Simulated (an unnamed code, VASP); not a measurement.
# AlCo in two plane-wave programs, part 2 of 2

Aim: how closely do two programs agree when they are given the same cell, functional and k mesh? The cell is taken from a series of runs on this material, whose earlier steps may have relaxed, scaled, displaced or heated it; both programs get it as it stands.

VASP 6.6.1 and the unnamed code.

So far: Starting point; the unnamed code: zone-centre phonons, PBEsol.

### Step 3. VASP: zone-centre phonons, PBEsol

Level of this step: PBEsol, no spin polarisation; plane waves and PAW (Al, Co) (VASP).

The same cell, functional, mesh and smearing now go to VASP, with its own data sets.

Lines of VASP's logs that name or quote its potential files are left out.

INCAR

```
SYSTEM = AlCo
PREC = Accurate
ENCUT = 600
EDIFF = 1E-08
NELM = 120
ISMEAR = 1
SIGMA = 0.2
LREAL = .FALSE.
ALGO = Normal
GGA = PS
NBANDS = 12
LASPH = .TRUE.
LORBIT = 11
LWAVE = .FALSE.
LCHARG = .FALSE.
ISIF = 2
IBRION = 8
GGA_COMPAT = .FALSE.
KPAR = 2
```

POSCAR

```
AlCo
1.0
    2.7950429780      0.0000000000      0.0000000000
    0.0000000000      2.7950429780      0.0000000000
    0.0000000000      0.0000000000      2.9068751953
Al Co
1 1
Direct
    0.0000000000      0.0000000000      0.0000000000
    0.5000000000      0.5000000000      0.5000000000
```

KPOINTS

```
Automatic mesh
0
Gamma
16 16 16
0 0 0
```

Potentials, in the order of the species: Al and Co (PBE family, release 64).

Command:

```console
$ mpirun -np 2 vasp_std
```

Numbers of over 12 decimals in the logs are rounded to 6 here.

The program printed:

```text
[banner, memory and clock lines left out]
running    2 mpi-ranks, on    1 nodes
 distrk:  each k-point on    1 cores,    2 groups
 distr:  one band on    1 cores,    1 groups

 POSCAR found type information on POSCAR AlCo
 POSCAR found :  2 types and       2 ions
|                                                                             |
|               ----> ADVICE to this user running VASP <----                  |
|                                                                             |
|     You enforced a specific xc type in the INCAR file but a different       |
|     [... a line on the potential file left out ...]
|     I HOPE YOU KNOW WHAT YOU ARE DOING!                                     |
|                                                                             |

 LDA part: xc-table for (Slater+PW92), standard interpolation
 POSCAR, INCAR and KPOINTS ok, starting setup
 FFT: planning ... GRIDC
 FFT: planning ... GRID_SOFT
 FFT: planning ... GRID
 WAVECAR not read
 entering main loop
       N       E                     dE             d eps       ncg     rms          rms(c)
DAV:   1     0.393087263631E+02    0.39309E+02   -0.58385E+03  9816   0.119E+03
DAV:   2    -0.131928819316E+02   -0.52502E+02   -0.48331E+02  9964   0.191E+02
DAV:   3    -0.149523668593E+02   -0.17595E+01   -0.17431E+01 11876   0.413E+01
DAV:   4    -0.149796514085E+02   -0.27285E-01   -0.27276E-01 10952   0.460E+00
DAV:   5    -0.149805534847E+02   -0.90208E-03   -0.90205E-03 11944   0.925E-01    0.135E+01
DAV:   6    -0.179431426623E+02   -0.29626E+01   -0.68737E+01 10840   0.113E+02    0.182E+01
DAV:   7    -0.131143101994E+02    0.48288E+01   -0.31752E+01 10924   0.718E+01    0.192E+00
DAV:   8    -0.130841544759E+02    0.30156E-01   -0.21080E-01 10568   0.371E+00    0.118E+00
DAV:   9    -0.130697477607E+02    0.14407E-01   -0.22886E-02 12952   0.190E+00    0.319E-01
DAV:  10    -0.130692175955E+02    0.53017E-03   -0.47577E-04 11140   0.177E-01    0.142E-01
DAV:  11    -0.130691941963E+02    0.23399E-04   -0.28042E-05 12124   0.536E-02    0.166E-02
DAV:  12    -0.130691931282E+02    0.10681E-05   -0.25351E-06 12544   0.171E-02    0.538E-03
DAV:  13    -0.130691930493E+02    0.78873E-07   -0.14175E-07 12888   0.409E-03    0.156E-03
DAV:  14    -0.130691930770E+02   -0.27676E-07   -0.11067E-08  7332   0.832E-04    0.403E-04
DAV:  15    -0.130691930794E+02   -0.24373E-08   -0.11057E-09  5620   0.373E-04
   1 F= -.13069193E+02 E0= -.13068977E+02  d E =-.648065E-03
 Linear response reoptimize wavefunctions to high precision
DAV:   1    -0.130691930859E+02   -0.64510E-08   -0.22668E-10  6116   0.143E-04
DAV:   2    -0.130691930859E+02   -0.12506E-10   -0.39432E-11  5380   0.725E-05
 Linear response DOF=           4
 Linear response progress:
  Degree of freedom:   1/  4
       N       E                     dE             d eps       ncg     rms          rms(c)
RMM:   1    -0.579423708168E-02   -0.57942E-02    0.43990E-04 38922   0.604E-01
RMM:   2    -0.548652856065E-02    0.30771E-03   -0.14047E-04 26417   0.215E-01    0.574E-02
RMM:   3    -0.547949146236E-02    0.70371E-05   -0.10072E-04 28379   0.776E-02    0.287E-02
RMM:   4    -0.555561565276E-02   -0.76124E-04   -0.39356E-05 28375   0.466E-02    0.576E-03
RMM:   5    -0.556235135694E-02   -0.67357E-05   -0.23230E-06 29098   0.116E-02    0.225E-03
RMM:   6    -0.556406296002E-02   -0.17116E-05   -0.61068E-08 28005   0.317E-03    0.934E-04
RMM:   7    -0.556407524600E-02   -0.12286E-07   -0.21986E-08 26741   0.169E-03    0.553E-04
RMM:   8    -0.556393635831E-02    0.13889E-06   -0.50021E-09 30869   0.527E-04    0.302E-04
RMM:   9    -0.556424364200E-02   -0.30728E-06   -0.37788E-10 30902   0.146E-04    0.103E-05
RMM:  10    -0.556420986795E-02    0.33774E-07    0.88830E-12 31176   0.493E-05    0.146E-05
RMM:  11    -0.556422592007E-02   -0.16052E-07   -0.48949E-11 30582   0.161E-05    0.328E-06
RMM:  12    -0.556422349568E-02    0.24244E-08   -0.28046E-11 30963   0.702E-06    0.368E-07
 first order change of Fermi-energy  -0.57122E-05
 force on displaced ion       1 direction 1 :  -7.551   0.000   0.000
 Linear response progress:
  Degree of freedom:   2/  4
       N       E                     dE             d eps       ncg     rms          rms(c)
RMM:   1    -0.649767874852E-02   -0.64977E-02    0.39591E-03 21497   0.674E-01
RMM:   2    -0.619137810668E-02    0.30630E-03   -0.67875E-05 14468   0.246E-01    0.647E-02
RMM:   3    -0.617222970495E-02    0.19148E-04   -0.15214E-04 15683   0.937E-02    0.307E-02
RMM:   4    -0.625498265165E-02   -0.82753E-04   -0.51343E-05 15709   0.530E-02    0.641E-03
RMM:   5    -0.626235823940E-02   -0.73756E-05   -0.31721E-06 15997   0.135E-02    0.258E-03
RMM:   6    -0.626368673311E-02   -0.13285E-05   -0.26916E-07 14423   0.557E-03    0.177E-03
RMM:   7    -0.626397864415E-02   -0.29191E-06   -0.48656E-08 14456   0.296E-03    0.631E-04
RMM:   8    -0.626375750129E-02    0.22114E-06   -0.16611E-08 17068   0.801E-04    0.333E-04
RMM:   9    -0.626413414124E-02   -0.37664E-06   -0.29412E-09 16794   0.205E-04    0.102E-05
RMM:  10    -0.626408359923E-02    0.50542E-07   -0.23694E-10 17150   0.707E-05    0.226E-05
RMM:  11    -0.626410037586E-02   -0.16777E-07   -0.11381E-10 16929   0.238E-05    0.105E-05
RMM:  12    -0.626410256413E-02   -0.21883E-08    0.12839E-11 17352   0.913E-06    0.375E-06
 first order change of Fermi-energy  -0.88036E-04
 force on displaced ion       1 direction 3 :   0.000  -0.000  -7.692
 Linear response progress:
  Degree of freedom:   3/  4
       N       E                     dE             d eps       ncg     rms          rms(c)
RMM:   1    -0.167175417655E+00   -0.16718E+00   -0.10385E-01 26134   0.259E+00
RMM:   2    -0.167027506304E+00    0.14791E-03   -0.26563E-03 26248   0.530E-01    0.167E-01
RMM:   3    -0.166924143700E+00    0.10336E-03   -0.17238E-04 27547   0.111E-01    0.999E-02
RMM:   4    -0.167257602735E+00   -0.33346E-03   -0.23414E-04 29127   0.116E-01    0.749E-03
RMM:   5    -0.167229675116E+00    0.27928E-04   -0.55173E-06 30044   0.247E-02    0.569E-03
RMM:   6    -0.167215870695E+00    0.13804E-04   -0.29848E-07 27248   0.646E-03    0.451E-03
RMM:   7    -0.167174579894E+00    0.41291E-04   -0.15474E-07 25273   0.533E-03    0.333E-04
RMM:   8    -0.167171490700E+00    0.30892E-05   -0.35231E-08 31145   0.174E-03    0.337E-04
RMM:   9    -0.167173699219E+00   -0.22085E-05   -0.46859E-09 30193   0.576E-04    0.493E-05
RMM:  10    -0.167173792326E+00   -0.93107E-07   -0.34821E-10 32317   0.166E-04    0.284E-05
RMM:  11    -0.167173881976E+00   -0.89650E-07   -0.43112E-10 31591   0.651E-05    0.325E-06
RMM:  12    -0.167173923378E+00   -0.41403E-07   -0.40388E-10 32543   0.271E-05    0.144E-06
RMM:  13    -0.167173918543E+00    0.48353E-08   -0.42497E-10 30668   0.155E-05    0.807E-07
 first order change of Fermi-energy   0.13377E-02
 force on displaced ion       2 direction 1 :  -7.543   0.000   0.000
 Linear response progress:
  Degree of freedom:   4/  4
       N       E                     dE             d eps       ncg     rms          rms(c)
RMM:   1    -0.168995924466E+00   -0.16900E+00   -0.10738E-01 14567   0.258E+00
RMM:   2    -0.168404344180E+00    0.59158E-03   -0.26106E-03 14540   0.537E-01    0.165E-01
RMM:   3    -0.168379049133E+00    0.25295E-04   -0.17884E-04 15214   0.109E-01    0.981E-02
RMM:   4    -0.168783052609E+00   -0.40400E-03   -0.19680E-04 16183   0.105E-01    0.807E-03
RMM:   5    -0.168754464423E+00    0.28588E-04   -0.58941E-06 16433   0.255E-02    0.682E-03
RMM:   6    -0.168743348333E+00    0.11116E-04   -0.79582E-07 14397   0.110E-02    0.380E-03
RMM:   7    -0.168707962948E+00    0.35385E-04   -0.21278E-07 16712   0.409E-03    0.341E-04
RMM:   8    -0.168704918134E+00    0.30448E-05   -0.70671E-09 17309   0.858E-04    0.116E-04
RMM:   9    -0.168704126676E+00    0.79146E-06   -0.28634E-09 17288   0.229E-04    0.326E-05
RMM:  10    -0.168704064746E+00    0.61930E-07   -0.97437E-10 17625   0.856E-05    0.161E-05
RMM:  11    -0.168704085816E+00   -0.21070E-07   -0.12373E-09 16585   0.462E-05    0.160E-06
RMM:  12    -0.168704085237E+00    0.57863E-09   -0.11644E-09 17888   0.211E-05    0.121E-06
 first order change of Fermi-energy   0.39792E-02
 force on displaced ion       2 direction 3 :   0.000   0.000  -7.687
 Linear response finished
```

Parts of OUTCAR (step 3):

```text
ion  position               nearest neighbor table
   1  0.000  0.000  0.000-   2 2.45   2 2.45   2 2.45   2 2.45   2 2.45   2 2.45   2 2.45   2 2.45

  LATTYP: Found a simple tetragonal cell.
 ALAT       =     2.7950429780
 C/A-ratio  =     1.0400109115

 Subroutine GETGRP returns: Found 16 space group operations
 (whereof 16 operations were pure point group operations)

The static configuration has the point symmetry D_4h.

 Found    405 irreducible k-points:

   k-points           NKPTS =    405   k-points in BZ     NKDIM =    405   number of bands    NBANDS=     12

   dimension x,y,z NGX =    24 NGY =   24 NGZ =   24
   dimension x,y,z NGXF=    48 NGYF=   48 NGZF=   48

   ENCUT  =  600.0 eV  44.10 Ry    6.64 a.u.   5.58  5.58  5.81*2*pi/ulx,y,z

   NELECT =      12.0000    total number of electrons

 k-points in reciprocal lattice and weights: Automatic mesh
   0.00000000  0.00000000  0.00000000       0.000
   0.06250000  0.00000000  0.00000000       0.001
   0.12500000  0.00000000  0.00000000       0.001
   0.18750000  0.00000000  0.00000000       0.001
   0.25000000  0.00000000  0.00000000       0.001
   0.31250000  0.00000000  0.00000000       0.001
   0.37500000  0.00000000  0.00000000       0.001
   0.43750000  0.00000000  0.00000000       0.001
   0.50000000  0.00000000  0.00000000       0.000
[...]
0.50000000  0.43750000  0.50000000       0.001
   0.50000000  0.50000000  0.50000000       0.000

 average (electrostatic) potential at core
       1 -68.6669       2 -77.3795

  Total        0.0114725      0.0114725     -0.7094812      0.0000000      0.0000000      0.0000000
  in kB        0.8094038      0.8094038    -50.0550760      0.0000000      0.0000000      0.0000000
  external PRESSURE =     -16.1454228 kB  Pullay stress =       0.0000000 kB

  energy-cutoff  :      600.00
  volume of cell :       22.71
      direct lattice vectors                 reciprocal lattice vectors
     2.795042978  0.000000000  0.000000000     0.357776252  0.000000000  0.000000000
     0.000000000  2.795042978  0.000000000     0.000000000  0.357776252  0.000000000
     0.000000000  0.000000000  2.906875195     0.000000000  0.000000000  0.344012017

 POSITION                                       TOTAL-FORCE (eV/Angst)
 -----------------------------------------------------------------------------------
      0.00000      0.00000      0.00000         0.000000      0.000000      0.000000
      1.39752      1.39752      1.45344         0.000000      0.000000      0.000000
 -----------------------------------------------------------------------------------
    total drift:                                0.000000      0.000000     -0.000000

 Eigenvectors and eigenvalues of the dynamical matrix
 ----------------------------------------------------

   1 f  =   10.077438 THz    63.318411 2PiTHz  336.147154 cm-1    41.676917 meV
             X         Y         Z           dx          dy          dz
      0.000000  0.000000  0.000000    -0.000000   -0.000000   -0.828309
      1.397521  1.397521  1.453438     0.000000    0.000000    0.560272

   2 f  =    9.984042 THz    62.731584 2PiTHz  333.031781 cm-1    41.290660 meV
             X         Y         Z           dx          dy          dz
      0.000000  0.000000  0.000000    -0.000000   -0.828373    0.000000
      1.397521  1.397521  1.453438     0.000000    0.560176   -0.000000

   3 f  =    9.984042 THz    62.731584 2PiTHz  333.031781 cm-1    41.290660 meV
             X         Y         Z           dx          dy          dz
      0.000000  0.000000  0.000000     0.828373   -0.000000   -0.000000
      1.397521  1.397521  1.453438    -0.560176    0.000000    0.000000

   4 f/i=    0.001538 THz     0.009662 2PiTHz    0.051296 cm-1     0.006360 meV
             X         Y         Z           dx          dy          dz
      0.000000  0.000000  0.000000    -0.000000   -0.000000    0.560272
      1.397521  1.397521  1.453438    -0.000000   -0.000000    0.828309

   5 f/i=    0.002679 THz     0.016835 2PiTHz    0.089373 cm-1     0.011081 meV
             X         Y         Z           dx          dy          dz
      0.000000  0.000000  0.000000    -0.527614   -0.188204   -0.000000
      1.397521  1.397521  1.453438    -0.780221   -0.278311   -0.000000

   6 f/i=    0.002679 THz     0.016835 2PiTHz    0.089373 cm-1     0.011081 meV
             X         Y         Z           dx          dy          dz
      0.000000  0.000000  0.000000    -0.188204    0.527614    0.000000
      1.397521  1.397521  1.453438    -0.278311    0.780221    0.000000

 ELASTIC MODULI CONTR FROM IONIC RELAXATION (kBar)
 Direction    XX          YY          ZZ          XY          YZ          ZX
 --------------------------------------------------------------------------------
 XX           0.0000      0.0000      0.0000      0.0000      0.0000      0.0000
 YY           0.0000      0.0000      0.0000      0.0000      0.0000      0.0000
 ZZ           0.0000      0.0000      0.0000      0.0000      0.0000      0.0000
 XY           0.0000      0.0000      0.0000      0.0000      0.0000      0.0000
 YZ           0.0000      0.0000      0.0000      0.0000      0.0000      0.0000
 ZX           0.0000      0.0000      0.0000      0.0000      0.0000      0.0000
 --------------------------------------------------------------------------------
```

This run has no spin polarisation, so a moment on Co, if there is one, isn't seen. Energies printed during the response cycles are not total energies of the cell.

### Step 4. Differences

Known differences besides the potentials themselves: the data sets hold 20 valence electrons in the unnamed code (on its PAW soft_1 files) and 12 in VASP; the cutoff is 420 eV in the unnamed code and 600 eV in VASP; the unnamed code makes its cores anew for this functional, VASP keeps those of its PBE data sets. Total energies have different zeros and are not compared.

The two programs side by side:

| quantity | unnamed code | VASP | difference |
| --- | --- | --- | --- |
| optical mode 1 to 2 (cm⁻¹) | 331.9 | 333.0 | -0.34 % |
| optical mode 3 (cm⁻¹) | 334.8 | 336.1 | -0.41 % |

Modes are paired by rising frequency, not by their patterns, so a pair may set unlike modes beside each other; they are those without the splitting of longitudinal modes.

### Step 5. What came out

| Item | Value |
| --- | --- |
| r.m.s. difference of the optical zone-centre modes, each program's sorted by frequency (zone-centre phonons, PBEsol) | 1.2 cm⁻¹ |

The r.m.s. difference of the optical zone-centre modes, each program's sorted by frequency is 1.2 cm⁻¹ (zone-centre phonons, PBEsol). The data sets hold unlike numbers of valence electrons (20 in the unnamed code and 12 in VASP), so part of the differences may come from the potentials. Such differences can come from data sets, numerical settings and the points named under the comparisons, not from the functional's error against experiment.

[Lines on the potential files, build, host, timing and source positions are cut from VASP's logs without a mark.]

[Logs are printed without paths, hosts, clocks, repeated set-up lines and the standing remarks that a program may print on its own settings, such as how far it seeks lower states.]

[Hosts, paths, dates, database ids (printed as entryN), source tags and the programs' standing remarks are cut or masked in the printed files.]

[VASP runs that did not converge can be left out without a line of their own.]
